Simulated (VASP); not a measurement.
# BaTaO3 (P4mm) in VASP: relaxation of the atoms with PBEsol

Aim: the relaxation of the atoms of BaTaO3 with PBEsol.

Program: VASP 6.6.1. These are calculated values, not measurements. Logs are shortened: lines on timing, memory, paths and dates and some standing lists are left out, and cuts for length are marked.

### 1 The cell of the first run

It takes space group P4mm (No. 99, tetragonal). Conventional cell: a = 4.131 Å, b = 4.131 Å, c = 4.131 Å, α = 90.00°, β = 90.00°, γ = 90.00°. Within 3.8 Å of Ba (site symmetry 4mm) lie 12 O at 2.92 Å and 8 Ta at 3.58 Å. Ta (site symmetry 4mm) has 6 O at 1.92 to 2.22 Å within 2.5 Å. Within 2.5 Å of O (site symmetry 4mm) lie 2 Ta at 1.92 to 2.22 Å. Within 2.7 Å of O (site symmetry 2mm) lie 2 Ta at 2.07 Å.

### 2 Relaxation of the atoms, PBEsol

INCAR reads:

```
SYSTEM = BaTaO3
  PREC = Accurate
  ENCUT = 520
  EDIFF = 1E-6
  ISMEAR = 1
  SIGMA = 0.15
  LREAL = .FALSE.
  LASPH = .TRUE.
  NELM = 100
  ALGO = Normal
  ISIF = 2
  LWAVE = .FALSE.
  LCHARG = .FALSE.
  GGA = PS
  IBRION = 2
  NSW = 60
  EDIFFG = -0.01
```

KPOINTS reads:

```
regular mesh
0
G
  5 5 5
  0 0 0
```

POSCAR reads:

```
BaTaO3
1.0
    4.1308460000      0.0000000000      0.0000000000
    0.0000000000      4.1308460000      0.0000000000
    0.0000000000      0.0000000000      4.1308460000
Ba Ta O
1 1 3
Direct
    0.0000000000      0.0000000000      0.0000000000
    0.5000000000      0.5000000000      0.5000000000
    0.0363120000      0.5000000000      0.5000000000
    0.5000000000      0.0000000000      0.5000000000
    0.5000000000      0.5000000000      0.0000000000
```

Potentials or basis: VASP PAW PBE potentials, release 64 (Ba_sv, Ta_pv, O).

Run with:

```bash
$ cat potpaw_PBE.64/Ba_sv/POTCAR potpaw_PBE.64/Ta_pv/POTCAR potpaw_PBE.64/O/POTCAR > POTCAR
$ mpirun -np 1 vasp_std > vasp.out
```

OUTCAR:

```text
SYSTEM = BaTaO3
   PREC = Accurate
   ENCUT = 520
   EDIFF = 1E-6
   ISMEAR = 1
   LREAL = .FALSE.
   LASPH = .TRUE.
   NELM = 100
   ISIF = 2
   GGA = PS
   IBRION = 2
   NSW = 60
   EDIFFG = -0.01

 ion  position               nearest neighbor table
   1  0.000  0.000  0.000-   4 2.92   5 2.92   4 2.92   5 2.92   4 2.92   5 2.92   4 2.92   5 2.92
                             3 2.92   3 2.92   3 2.92   3 2.92   2 3.58   2 3.58   2 3.58   2 3.58
   2  0.500  0.500  0.500-   3 1.92   4 2.07   5 2.07   5 2.07   4 2.07   3 2.22   1 3.58   1 3.58
                             1 3.58   1 3.58   1 3.58   1 3.58   1 3.58   1 3.58
   3  0.036  0.500  0.500-   2 1.92   2 2.22   1 2.92   1 2.92   1 2.92   1 2.92
   4  0.500  0.000  0.500-   2 2.07   2 2.07   1 2.92   1 2.92   1 2.92   1 2.92
   5  0.500  0.500  0.000-   2 2.07   2 2.07   1 2.92   1 2.92   1 2.92   1 2.92

  LATTYP: Found a simple cubic cell.
 ALAT       =     4.1308460000

  Lattice vectors:

 A1 = (   4.1308460000,   0.0000000000,   0.0000000000)
 A2 = (   0.0000000000,   4.1308460000,   0.0000000000)
 A3 = (   0.0000000000,   0.0000000000,   4.1308460000)

Analysis of symmetry for initial positions (statically):
=====================================================================
 Subroutine PRICEL returns:
 Original cell was already a primitive cell.

 Routine SETGRP: Setting up the symmetry group for a
 simple cubic supercell.

 Subroutine GETGRP returns: Found  8 space group operations
 (whereof  8 operations were pure point group operations)
 out of a pool of 48 trial point group operations.

The static configuration has the point symmetry C_4v.

Analysis of symmetry for dynamics (positions and initial velocities):
=====================================================================
 Subroutine PRICEL returns:
 Original cell was already a primitive cell.

 Routine SETGRP: Setting up the symmetry group for a
 simple cubic supercell.

 Subroutine GETGRP returns: Found  8 space group operations
 (whereof  8 operations were pure point group operations)
 out of a pool of 48 trial point group operations.

The dynamic configuration has the point symmetry C_4v.

 Subroutine INISYM returns: Found  8 space group operations
 (whereof  8 operations are pure point group operations),
 and found     1 'primitive' translations

----------------------------------------------------------------------------------------

                                     Primitive cell

  volume of cell :      70.4883

  direct lattice vectors                    reciprocal lattice vectors
     4.130846000  0.000000000  0.000000000     0.242081162  0.000000000  0.000000000
     0.000000000  4.130846000  0.000000000     0.000000000  0.242081162  0.000000000
     0.000000000  0.000000000  4.130846000     0.000000000  0.000000000  0.242081162

  length of vectors
     4.130846000  4.130846000  4.130846000     0.242081162  0.242081162  0.242081162

  position of ions in fractional coordinates (direct lattice)
     0.000000000  0.000000000  0.000000000
     0.500000000  0.500000000  0.500000000
     0.036312000  0.500000000  0.500000000
     0.500000000  0.000000000  0.500000000
     0.500000000  0.500000000  0.000000000

  ion indices of the primitive-cell ions
   primitive index   ion index
                 1           1
                 2           2
                 3           3
                 4           4
                 5           5

----------------------------------------------------------------------------------------

 KPOINTS: regular mesh

Automatic generation of k-mesh.
 Grid dimensions read from file:
 generate k-points for:    5    5    5

 Generating k-lattice:

  Cartesian coordinates                     Fractional coordinates (reciprocal lattice)
     0.048416232  0.000000000  0.000000000     0.200000000  0.000000000  0.000000000
     0.000000000  0.048416232  0.000000000     0.000000000  0.200000000  0.000000000
     0.000000000  0.000000000  0.048416232     0.000000000  0.000000000  0.200000000

  Length of vectors
     0.048416232  0.048416232  0.048416232

  Shift w.r.t. Gamma in fractional coordinates (k-lattice)
     0.000000000  0.000000000  0.000000000

 Subroutine IBZKPT returns following result:
 ===========================================

 Found     18 irreducible k-points:

 Following reciprocal coordinates:
            Coordinates               Weight
  0.000000  0.000000  0.000000      1.000000
  0.200000  0.000000  0.000000      2.000000
  0.000000  0.200000  0.000000      4.000000
  0.400000  0.000000  0.000000      2.000000
  0.000000  0.400000  0.000000      4.000000
  0.200000  0.200000  0.000000      8.000000
[... 10 lines left out ...]
  0.200000  0.400000  0.400000      8.000000
  0.400000  0.400000  0.400000      8.000000
   k-points           NKPTS =     18   k-points in BZ     NKDIM =     18   number of bands    NBANDS=     23
   number of dos      NEDOS =    301   number of ions     NIONS =      5
   total plane-waves  NPLWV =  32768
   dimension x,y,z NGX =    32 NGY =   32 NGZ =   32
   dimension x,y,z NGXF=    64 NGYF=   64 NGZF=   64
   ions per type =               1   1   3
   NGX,Y,Z   is equivalent  to a cutoff of  12.88, 12.88, 12.88 a.u.
   NGXF,Y,Z  is equivalent  to a cutoff of  25.76, 25.76, 25.76 a.u.
 SYSTEM =  BaTaO3
   PREC   = accura    normal or accurate (medium, high low for compatibility)
   ISTART =      0    job   : 0-new  1-cont  2-samecut
   ICHARG =      2    charge: 1-file 2-atom 10-const
   ISPIN  =      1    spin polarized calculation?
   LNONCOLLINEAR =      F non collinear calculations
   LSORBIT =      F    spin-orbit coupling
   LASPH  =      T    aspherical Exc in radial PAW
   ENCUT  =  520.0 eV  38.22 Ry    6.18 a.u.   7.68  7.68  7.68*2*pi/ulx,y,z
   NELM   =    100;   NELMIN=  2; NELMDL= -5     # of ELM steps
   EDIFF  = 0.1E-05   stopping-criterion for ELM
   LREAL  =      F    real-space projection
   EDIFFG = -.1E-01   stopping-criterion for IOM
   NSW    =     60    number of steps for IOM
   IBRION =      2    ionic relax: 0-MD 1-quasi-New 2-CG
   NFREE  =      1    steps in history (QN), initial steepest desc. (CG)
   ISIF   =      2    stress and relaxation
   ISYM   =      2    0-nonsym 1-usesym 2-fastsym
   POTIM  = 0.5000    time-step for ionic-motion
   TEBEG  =    0.0;   TEEND  =   0.0 temperature during run
   PSTRESS=    0.0 pullay stress
   NELECT =      39.0000    total number of electrons
   NUPDOWN=      -1.0000    fix difference up-down
   EMIN   =  10.00;   EMAX   =-10.00  energy-range for DOS
   EFERMI =   0.00;   METHOD = LEGACY
   ISMEAR =     1;   SIGMA  =   0.15  broadening in eV -4-tet -1-fermi 0-gaus
   EFERMI_NEDOS =   21; number of points for ismear=-14 and -15
   IALGO  =     38    algorithm
   IMIX   =      4    mixing-type and parameters
     AMIX     =   0.40;   BMIX     =  1.00
     AMIX_MAG =   1.60;   BMIX_MAG =  1.00
  volume/ion in A,a.u.               =      14.10        95.14
  Fermi-wavevector in a.u.,A,eV,Ry     =   1.343973  2.539742 24.575723  1.806265
  Thomas-Fermi vector in A             =   2.472004
   LORBIT       =      0    0 simple, 1 ext, 2 COOP (PROOUT), +10 PAW based schemes
   GGA     = PS    functional components
   LHFCALC =     F    Hartree Fock is set to
   AEXX    =    0.0000 exact exchange contribution
   IVDW    =     0    specifies the selected vdW correction
   LEPSILON=     F    determine dielectric tensor
   LRPA    =     F    only Hartree local field effects (RPA)
 conjugate gradient relaxation of ions
 non-spin polarized calculation
 Methfessel and Paxton  Order N= 1 SIGMA  =   0.15
  energy-cutoff  :      520.00
  volume of cell :       70.49
 maximum number of plane-waves:      1912
 NGX is ok and might be reduce to    32
   NGX = 15   NGY = 15   NGZ = 15

--------------------------------------- Ionic step        1  -------------------------------------------

 number of electron      39.0000020 magnetization

 Free energy of the ion-electron system (eV)
  ---------------------------------------------------
  ext. energy  EPLUGINS =         0.00000000
  ---------------------------------------------------
  free energy    TOTEN  =       -44.78229045 eV

  energy without entropy =      -44.77694724  energy(sigma->0) =      -44.78050938

------------------------ aborting loop because EDIFF is reached ----------------------------------------

  FORCE on cell =-STRESS in cart. coord.  units (eV):
  Direction    XX          YY          ZZ          XY          YZ          ZX
  --------------------------------------------------------------------------------------
  -------------------------------------------------------------------------------------
  Total       -0.5562254     -2.3162039     -2.3162039      0.0000000      0.0000000      0.0000000
  in kB      -12.6428323    -52.6466037    -52.6466037      0.0000000      0.0000000      0.0000000
  external PRESSURE =     -39.3120132 kB  Pullay stress =       0.0000000 kB

 VOLUME and BASIS-vectors are now :
 -----------------------------------------------------------------------------
  energy-cutoff  :      520.00
  volume of cell :       70.49
      direct lattice vectors                 reciprocal lattice vectors
     4.130846000  0.000000000  0.000000000     0.242081162  0.000000000  0.000000000
     0.000000000  4.130846000  0.000000000     0.000000000  0.242081162  0.000000000
     0.000000000  0.000000000  4.130846000     0.000000000  0.000000000  0.242081162

 POSITION                                       TOTAL-FORCE (eV/Angst)
 -----------------------------------------------------------------------------------
      0.00000      0.00000      0.00000         0.083303      0.000000     -0.000000
      2.06542      2.06542      2.06542         1.474155      0.000000     -0.000000
      0.15000      2.06542      2.06542        -2.317249     -0.000000      0.000000
      2.06542      0.00000      2.06542         0.379895      0.000000     -0.000000
      2.06542      2.06542      0.00000         0.379895      0.000000     -0.000000
 -----------------------------------------------------------------------------------
    total drift:                               -0.000309     -0.000000      0.000001

  FREE ENERGIE OF THE ION-ELECTRON SYSTEM (eV)
  ---------------------------------------------------
  free  energy   TOTEN  =       -44.7822904497 eV
[... 221 lines left out ...]
 POSITION                                       TOTAL-FORCE (eV/Angst)
 -----------------------------------------------------------------------------------
      0.02615      4.13085      0.00000         0.020341     -0.000000      0.000000
      2.09727      2.06542      2.06542        -0.043399      0.000000     -0.000000
      0.02836      2.06542      2.06542         0.043763     -0.000000     -0.000000
      2.09725      0.00000      2.06542        -0.010352     -0.000000     -0.000000
      2.09725      2.06542      0.00000        -0.010352      0.000000      0.000000
 -----------------------------------------------------------------------------------
    total drift:                                0.000703     -0.000000      0.000001

  FREE ENERGIE OF THE ION-ELECTRON SYSTEM (eV)
  ---------------------------------------------------
  free  energy   TOTEN  =       -44.9451667346 eV

  energy  without entropy=      -44.9411564626  energy(sigma->0) =      -44.94382998

--------------------------------------- Ionic step        8  -------------------------------------------

 number of electron      39.0000011 magnetization

 Free energy of the ion-electron system (eV)
  ---------------------------------------------------
  ext. energy  EPLUGINS =         0.00000000
  ---------------------------------------------------
  free energy    TOTEN  =       -44.94529551 eV

  energy without entropy =      -44.94128457  energy(sigma->0) =      -44.94395853

 E-fermi :   6.0643     XC(G=0): -11.3381

 val. band max:        6.0625311004   @ k =   0.2000   0.0000   0.4000
 cond. band min:       6.2807486422   @ k =   0.2000   0.2000   0.0000
 fundamental gap:      0.2182175418
 Fermi energy:         6.0642680555

 k-point     1 :       0.0000    0.0000    0.0000
  band No.  band energies     occupation
      1     -30.3608      2.00000
      2     -30.3608      2.00000
      3     -30.3608      2.00000
      4     -22.5673      2.00000
      5     -14.5450      2.00000
      6     -13.9473      2.00000
[... 15 lines left out ...]
     22       4.8823      2.00000
     23       7.1281     -0.00000

 k-point     2 :       0.2000    0.0000    0.0000
  band No.  band energies     occupation
      1     -30.3854      2.00000
      2     -30.3599      2.00000
      3     -30.3599      2.00000
      4     -22.5387      2.00000
      5     -14.5405      2.00000
      6     -13.9379      2.00000
[... 444 lines left out ...]
 VOLUME and BASIS-vectors are now :
 -----------------------------------------------------------------------------
  energy-cutoff  :      520.00
  volume of cell :       70.49
      direct lattice vectors                 reciprocal lattice vectors
     4.130846000  0.000000000  0.000000000     0.242081162  0.000000000  0.000000000
     0.000000000  4.130846000  0.000000000     0.000000000  0.242081162  0.000000000
     0.000000000  0.000000000  4.130846000     0.000000000  0.000000000  0.242081162

 POSITION                                       TOTAL-FORCE (eV/Angst)
 -----------------------------------------------------------------------------------
      0.03014      0.00000      0.00000        -0.001595     -0.000000      0.000000
      2.09503      2.06542      2.06542         0.007380      0.000000     -0.000000
      0.02952      2.06542      2.06542         0.005151     -0.000000      0.000000
      2.09579      0.00000      2.06542        -0.005468     -0.000000     -0.000000
      2.09579      2.06542      0.00000        -0.005468      0.000000     -0.000000
 -----------------------------------------------------------------------------------
    total drift:                               -0.000000      0.000000      0.000001

  FREE ENERGIE OF THE ION-ELECTRON SYSTEM (eV)
  ---------------------------------------------------
  free  energy   TOTEN  =       -44.9452955130 eV

  energy  without entropy=      -44.9412845675  energy(sigma->0) =      -44.94395853

 reached required accuracy - stopping structural energy minimisation
```

Wall time 2.3 min (1 thread of AMD EPYC 7R13, shared host); peak memory 0.17 GiB.

Results:

```
Free energy                  : -44.9453 eV
Energy gained by relaxing    : 32.6 meV/atom
Ionic steps                  : 8
Pressure after relaxing      : -6.0 GPa
Largest force after relaxing : 0.007 eV/Å
Band gap on the k mesh       : zero (an odd number of electrons rules out a gap without spin polarisation)
```

Forces on the atoms (eV/Å):
```
Ba  -0.002  0.000  0.000
Ta   0.007  0.000  0.000
O    0.005  0.000  0.000
O   -0.005  0.000  0.000
O   -0.005  0.000  0.000
```

The path:
```csv
step,energy change (eV),largest force (eV/Å),pressure (GPa)
1,0.0000,2.3172,-3.93
2,-0.1395,0.8794,-5.94
3,-0.1452,0.5072,-6.04
4,-0.1611,0.1303,-6.03
5,-0.1624,0.0622,-6.03
6,-0.1627,0.0487,-6.03
7,-0.1629,0.0438,-6.04
8,-0.1630,0.0074,-6.04
```

Final structure:
```cif
data_structure
_symmetry_space_group_name_H-M 'P 1'
_symmetry_Int_Tables_number 1
_cell_length_a 4.1308
_cell_length_b 4.1308
_cell_length_c 4.1308
_cell_angle_alpha 90.000
_cell_angle_beta 90.000
_cell_angle_gamma 90.000
_cell_volume 70.49
loop_
_atom_site_label
_atom_site_type_symbol
_atom_site_fract_x
_atom_site_fract_y
_atom_site_fract_z
_atom_site_occupancy
Ba1 Ba 0.00730 0.00000 0.00000 1
Ta1 Ta 0.50717 0.50000 0.50000 1
O1 O 0.00715 0.50000 0.50000 1
O2 O 0.50735 0.00000 0.50000 1
O3 O 0.50735 0.50000 0.00000 1
```

Levels at points of the mesh, in eV from the Fermi level:
```csv
k point,band 17,band 18,band 19,band 20,band 21,band 22,band 23
"(0.00, 0.00, 0.00)",-4.10,-4.10,-4.10,-1.18,-1.18,-1.18,1.06
```

Caveat: the PAW data sets were made with another functional, which shifts forces and pressure a little; spin-orbit coupling is left out, which moves the levels of the heavy elements; an odd number of electrons without spin polarisation forces a metal; a magnetic or distorted state may lie lower.
